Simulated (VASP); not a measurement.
# BiPd3 (Fm-3m) in VASP: single point with PBEsol

Aim: the single point of BiPd3 with PBEsol.

Everything below comes from runs of VASP 6.6.1. Logs are shortened: lines on timing, memory, paths and dates and some standing lists are left out, and cuts for length are marked.

## (1) The cell of the first run

It takes space group Fm-3m (No. 225, cubic). Conventional cell: a = 6.526 Å, b = 6.526 Å, c = 6.526 Å, α = 90.00°, β = 90.00°, γ = 90.00°. Within 3.7 Å of Bi (site symmetry m-3m) lie 14 Pd at 2.83 to 3.26 Å. Within 3.7 Å of Pd (site symmetry -43m) lie 4 Bi at 2.83 Å and 10 Pd at 2.83 to 3.26 Å. Pd (site symmetry m-3m) has 8 Pd at 2.83 Å and 6 Bi at 3.26 Å within 3.7 Å.

## (2) Single point, PBEsol

Contents of INCAR:

```
SYSTEM = BiPd3
PREC = Accurate
ENCUT = 500
EDIFF = 1E-6
ISMEAR = 1
SIGMA = 0.1
LREAL = .FALSE.
LASPH = .TRUE.
NELM = 120
ALGO = Normal
ISIF = 2
LWAVE = .FALSE.
LCHARG = .FALSE.
GGA = PS
NBANDS = 30
GGA_COMPAT = .FALSE.
```

Contents of KPOINTS:

```
regular mesh
0
G
  6 6 6
  0 0 0
```

Contents of POSCAR:

```
BiPd3
1.0
    0.0000000000      3.2630863800      3.2630863800
    3.2630863800      0.0000000000      3.2630863800
    3.2630863800      3.2630863800      0.0000000000
Bi Pd
1 3
Direct
    0.5000000000      0.5000000000      0.5000000000
    0.7500000000      0.7500000000      0.7500000000
    0.2500000000      0.2500000000      0.2500000000
    0.0000000000      0.0000000000      0.0000000000
```

Potentials or basis: VASP PAW PBE potentials, release 64 (Bi_d, Pd).

On the command line:

```console
> cat potpaw_PBE.64/Bi_d/POTCAR potpaw_PBE.64/Pd/POTCAR > POTCAR
> mpirun -np 1 vasp_std > vasp.out
```

OUTCAR:

```text
SYSTEM = BiPd3
   PREC = Accurate
   ENCUT = 500
   EDIFF = 1E-6
   ISMEAR = 1
   LREAL = .FALSE.
   LASPH = .TRUE.
   NELM = 120
   ISIF = 2
   GGA = PS

 ion  position               nearest neighbor table
   1  0.500  0.500  0.500-   3 2.83   3 2.83   3 2.83   2 2.83   2 2.83   2 2.83   3 2.83   2 2.83
                             4 3.26   4 3.26   4 3.26   4 3.26   4 3.26   4 3.26
   2  0.750  0.750  0.750-   1 2.83   1 2.83   1 2.83   4 2.83   4 2.83   4 2.83   4 2.83   1 2.83
                             3 3.26   3 3.26   3 3.26   3 3.26   3 3.26   3 3.26
   3  0.250  0.250  0.250-   4 2.83   4 2.83   4 2.83   1 2.83   1 2.83   1 2.83   4 2.83   1 2.83
                             2 3.26   2 3.26   2 3.26   2 3.26   2 3.26   2 3.26
   4  0.000  0.000  0.000-   2 2.83   2 2.83   2 2.83   3 2.83   3 2.83   3 2.83   3 2.83   2 2.83
                             1 3.26   1 3.26   1 3.26   1 3.26   1 3.26   1 3.26

  LATTYP: Found a face centered cubic cell.
 ALAT       =     6.5261727600

  Lattice vectors:

 A1 = (   0.0000000000,   3.2630863800,   3.2630863800)
 A2 = (   3.2630863800,   0.0000000000,   3.2630863800)
 A3 = (   3.2630863800,   3.2630863800,   0.0000000000)

Analysis of symmetry for initial positions (statically):
=====================================================================
 Subroutine PRICEL returns:
 Original cell was already a primitive cell.

 Routine SETGRP: Setting up the symmetry group for a
 face centered cubic supercell.

 Subroutine GETGRP returns: Found 48 space group operations
 (whereof 48 operations were pure point group operations)
 out of a pool of 48 trial point group operations.

The static configuration has the point symmetry O_h .

Analysis of symmetry for dynamics (positions and initial velocities):
=====================================================================
 Subroutine PRICEL returns:
 Original cell was already a primitive cell.

 Routine SETGRP: Setting up the symmetry group for a
 face centered cubic supercell.

 Subroutine GETGRP returns: Found 48 space group operations
 (whereof 48 operations were pure point group operations)
 out of a pool of 48 trial point group operations.

The dynamic configuration has the point symmetry O_h .

 Subroutine INISYM returns: Found 48 space group operations
 (whereof 48 operations are pure point group operations),
 and found     1 'primitive' translations

----------------------------------------------------------------------------------------

                                     Primitive cell

  volume of cell :      69.4889

  direct lattice vectors                    reciprocal lattice vectors
     0.000000000  3.263086380  3.263086380    -0.153229165  0.153229165  0.153229165
     3.263086380  0.000000000  3.263086380     0.153229165 -0.153229165  0.153229165
     3.263086380  3.263086380  0.000000000     0.153229165  0.153229165 -0.153229165

  length of vectors
     4.614701014  4.614701014  4.614701014     0.265400698  0.265400698  0.265400698

  position of ions in fractional coordinates (direct lattice)
     0.500000000  0.500000000  0.500000000
     0.750000000  0.750000000  0.750000000
     0.250000000  0.250000000  0.250000000
     0.000000000  0.000000000  0.000000000

  ion indices of the primitive-cell ions
   primitive index   ion index
                 1           1
                 2           2
                 3           3
                 4           4

----------------------------------------------------------------------------------------

 KPOINTS: regular mesh

Automatic generation of k-mesh.
 Grid dimensions read from file:
 generate k-points for:    6    6    6

 Generating k-lattice:

  Cartesian coordinates                     Fractional coordinates (reciprocal lattice)
    -0.025538194  0.025538194  0.025538194     0.166666667  0.000000000  0.000000000
     0.025538194 -0.025538194  0.025538194     0.000000000  0.166666667  0.000000000
     0.025538194  0.025538194 -0.025538194     0.000000000  0.000000000  0.166666667

  Length of vectors
     0.044233450  0.044233450  0.044233450

  Shift w.r.t. Gamma in fractional coordinates (k-lattice)
     0.000000000  0.000000000  0.000000000

 Subroutine IBZKPT returns following result:
 ===========================================

 Found     16 irreducible k-points:

 Following reciprocal coordinates:
            Coordinates               Weight
  0.000000  0.000000  0.000000      1.000000
  0.166667  0.000000  0.000000      8.000000
  0.333333  0.000000  0.000000      8.000000
  0.500000  0.000000  0.000000      4.000000
  0.166667  0.166667  0.000000      6.000000
  0.333333  0.166667  0.000000     24.000000
[... 8 lines left out ...]
 -0.333333  0.333333  0.166667     24.000000
 -0.333333  0.500000  0.166667     12.000000
   k-points           NKPTS =     16   k-points in BZ     NKDIM =     16   number of bands    NBANDS=     30
   number of dos      NEDOS =    301   number of ions     NIONS =      4
   total plane-waves  NPLWV =  46656
   dimension x,y,z NGX =    36 NGY =   36 NGZ =   36
   dimension x,y,z NGXF=    72 NGYF=   72 NGZF=   72
   ions per type =               1   3
   NGX,Y,Z   is equivalent  to a cutoff of  12.97, 12.97, 12.97 a.u.
   NGXF,Y,Z  is equivalent  to a cutoff of  25.94, 25.94, 25.94 a.u.
 SYSTEM =  BiPd3
   PREC   = accura    normal or accurate (medium, high low for compatibility)
   ISTART =      0    job   : 0-new  1-cont  2-samecut
   ICHARG =      2    charge: 1-file 2-atom 10-const
   ISPIN  =      1    spin polarized calculation?
   LNONCOLLINEAR =      F non collinear calculations
   LSORBIT =      F    spin-orbit coupling
   LASPH  =      T    aspherical Exc in radial PAW
   ENCUT  =  500.0 eV  36.75 Ry    6.06 a.u.   8.41  8.41  8.41*2*pi/ulx,y,z
   NELM   =    120;   NELMIN=  2; NELMDL= -5     # of ELM steps
   EDIFF  = 0.1E-05   stopping-criterion for ELM
   LREAL  =      F    real-space projection
[... 7 lines left out ...]
   TEBEG  =    0.0;   TEEND  =   0.0 temperature during run
   PSTRESS=    0.0 pullay stress
   NELECT =      45.0000    total number of electrons
   NUPDOWN=      -1.0000    fix difference up-down
   EMIN   =  10.00;   EMAX   =-10.00  energy-range for DOS
   EFERMI =   0.00;   METHOD = LEGACY
   ISMEAR =     1;   SIGMA  =   0.10  broadening in eV -4-tet -1-fermi 0-gaus
   EFERMI_NEDOS =   21; number of points for ismear=-14 and -15
   IALGO  =     38    algorithm
   IMIX   =      4    mixing-type and parameters
     AMIX     =   0.40;   BMIX     =  1.00
     AMIX_MAG =   1.60;   BMIX_MAG =  1.00
  volume/ion in A,a.u.               =      17.37       117.23
  Fermi-wavevector in a.u.,A,eV,Ry     =   1.416360  2.676533 27.294330  2.006077
  Thomas-Fermi vector in A             =   2.537703
   LORBIT       =      0    0 simple, 1 ext, 2 COOP (PROOUT), +10 PAW based schemes
   GGA     = PS    functional components
   LHFCALC =     F    Hartree Fock is set to
   AEXX    =    0.0000 exact exchange contribution
   IVDW    =     0    specifies the selected vdW correction
   LEPSILON=     F    determine dielectric tensor
   LRPA    =     F    only Hartree local field effects (RPA)
 non-spin polarized calculation
 Methfessel and Paxton  Order N= 1 SIGMA  =   0.10
  energy-cutoff  :      500.00
  volume of cell :       69.49
 maximum number of plane-waves:      1807
 NGX is ok and might be reduce to    36
   NGX = 17   NGY = 17   NGZ = 17

 number of electron      44.9999996 magnetization

 Free energy of the ion-electron system (eV)
  ---------------------------------------------------
  ext. energy  EPLUGINS =         0.00000000
  ---------------------------------------------------
  free energy    TOTEN  =       -23.06298021 eV

  energy without entropy =      -23.06423879  energy(sigma->0) =      -23.06339974

 E-fermi :   9.9251     XC(G=0): -12.6844

 val. band max:        9.8445400684   @ k =   0.5000   0.3333   0.0000
 cond. band min:       9.9488225333   @ k =  -0.3333   0.3333   0.1667
 fundamental gap:      0.1042824649
 Fermi energy:         9.9251016166

 k-point     1 :       0.0000    0.0000    0.0000
  band No.  band energies     occupation
      1     -12.8276      2.00000
      2     -12.8276      2.00000
      3     -12.8276      2.00000
      4     -12.7908      2.00000
      5     -12.7908      2.00000
      6      -2.3882      2.00000
[... 22 lines left out ...]
     29      15.8878      0.00000
     30      16.9741      0.00000

 k-point     2 :       0.1667    0.0000    0.0000
  band No.  band energies     occupation
      1     -12.8287      2.00000
      2     -12.8270      2.00000
      3     -12.8270      2.00000
      4     -12.7897      2.00000
      5     -12.7897      2.00000
      6      -2.2048      2.00000
[... 22 lines left out ...]
     29      16.3944      0.00000
     30      17.5412      0.00000

 k-point     3 :       0.3333    0.0000    0.0000
  band No.  band energies     occupation
      1     -12.8308      2.00000
      2     -12.8258      2.00000
      3     -12.8258      2.00000
      4     -12.7875      2.00000
      5     -12.7875      2.00000
      6      -1.7922      2.00000
[... 22 lines left out ...]
     29      17.0496      0.00000
     30      18.9974      0.00000

 k-point     4 :       0.5000    0.0000    0.0000
  band No.  band energies     occupation
      1     -12.8319      2.00000
      2     -12.8252      2.00000
      3     -12.8252      2.00000
      4     -12.7863      2.00000
      5     -12.7863      2.00000
      6      -1.5541      2.00000
[... 22 lines left out ...]
     29      19.2550      0.00000
     30      20.4386      0.00000

 k-point     5 :       0.1667    0.1667    0.0000
  band No.  band energies     occupation
      1     -12.8303      2.00000
      2     -12.8262      2.00000
      3     -12.8262      2.00000
      4     -12.7903      2.00000
      5     -12.7887      2.00000
      6      -2.1482      2.00000
[... 22 lines left out ...]
     29      16.0133      0.00000
     30      18.3209      0.00000
[... 262 lines left out ...]
     29      19.5079      0.00000
     30      21.7176      0.00000

 k-point    14 :       0.5000    0.3333    0.1667
  band No.  band energies     occupation
      1     -12.8325      2.00000
      2     -12.8260      2.00000
      3     -12.8236      2.00000
      4     -12.7893      2.00000
      5     -12.7849      2.00000
      6      -1.5631      2.00000
[... 22 lines left out ...]
     29      17.8925      0.00000
     30      20.1870      0.00000

 k-point    15 :      -0.3333    0.3333    0.1667
  band No.  band energies     occupation
      1     -12.8303      2.00000
      2     -12.8289      2.00000
      3     -12.8229      2.00000
      4     -12.7890      2.00000
      5     -12.7844      2.00000
      6      -1.4283      2.00000
[... 22 lines left out ...]
     29      18.3260      0.00000
     30      19.3871      0.00000

 k-point    16 :      -0.3333    0.5000    0.1667
  band No.  band energies     occupation
      1     -12.8342      2.00000
      2     -12.8260      2.00000
      3     -12.8219      2.00000
      4     -12.7907      2.00000
      5     -12.7833      2.00000
      6      -1.3911      2.00000
[... 22 lines left out ...]
     29      19.7924      0.00000
     30      20.4787      0.00000

------------------------ aborting loop because EDIFF is reached ----------------------------------------

  FORCE on cell =-STRESS in cart. coord.  units (eV):
  Direction    XX          YY          ZZ          XY          YZ          ZX
  --------------------------------------------------------------------------------------
  -------------------------------------------------------------------------------------
  Total       -1.4109215     -1.4109215     -1.4109215      0.0000000     -0.0000000      0.0000000
  in kB      -32.5310228    -32.5310228    -32.5310228      0.0000000     -0.0000000      0.0000000
  external PRESSURE =     -32.5310228 kB  Pullay stress =       0.0000000 kB

 VOLUME and BASIS-vectors are now :
 -----------------------------------------------------------------------------
  energy-cutoff  :      500.00
  volume of cell :       69.49
      direct lattice vectors                 reciprocal lattice vectors
     0.000000000  3.263086380  3.263086380    -0.153229165  0.153229165  0.153229165
     3.263086380  0.000000000  3.263086380     0.153229165 -0.153229165  0.153229165
     3.263086380  3.263086380  0.000000000     0.153229165  0.153229165 -0.153229165

 POSITION                                       TOTAL-FORCE (eV/Angst)
 -----------------------------------------------------------------------------------
      3.26309      3.26309      3.26309        -0.000000     -0.000000     -0.000000
      4.89463      4.89463      4.89463         0.000000      0.000000      0.000000
      1.63154      1.63154      1.63154        -0.000000     -0.000000     -0.000000
      0.00000      0.00000      0.00000        -0.000000     -0.000000     -0.000000
 -----------------------------------------------------------------------------------
    total drift:                                0.000000      0.000000      0.000000

  FREE ENERGIE OF THE ION-ELECTRON SYSTEM (eV)
  ---------------------------------------------------
  free  energy   TOTEN  =       -23.0629802093 eV

  energy  without entropy=      -23.0642387905  energy(sigma->0) =      -23.06339974
```

Run time: 36 s. Hardware: 1 thread of Intel Xeon 8481C, shared host; peak memory 0.21 GiB.

What came out:

```
Free energy            : -23.0630 eV
Pressure               : -3.3 GPa
Band gap on the k mesh : zero (an odd number of electrons rules out a gap without spin polarisation)
```

Caveat: the cell stands under tension; the PAW data sets were made with another functional, which shifts forces and pressure a little; spin-orbit coupling is left out, which moves the levels of the heavy elements.

The gap in the log of VASP goes by the Fermi energy; the results here count the filled bands.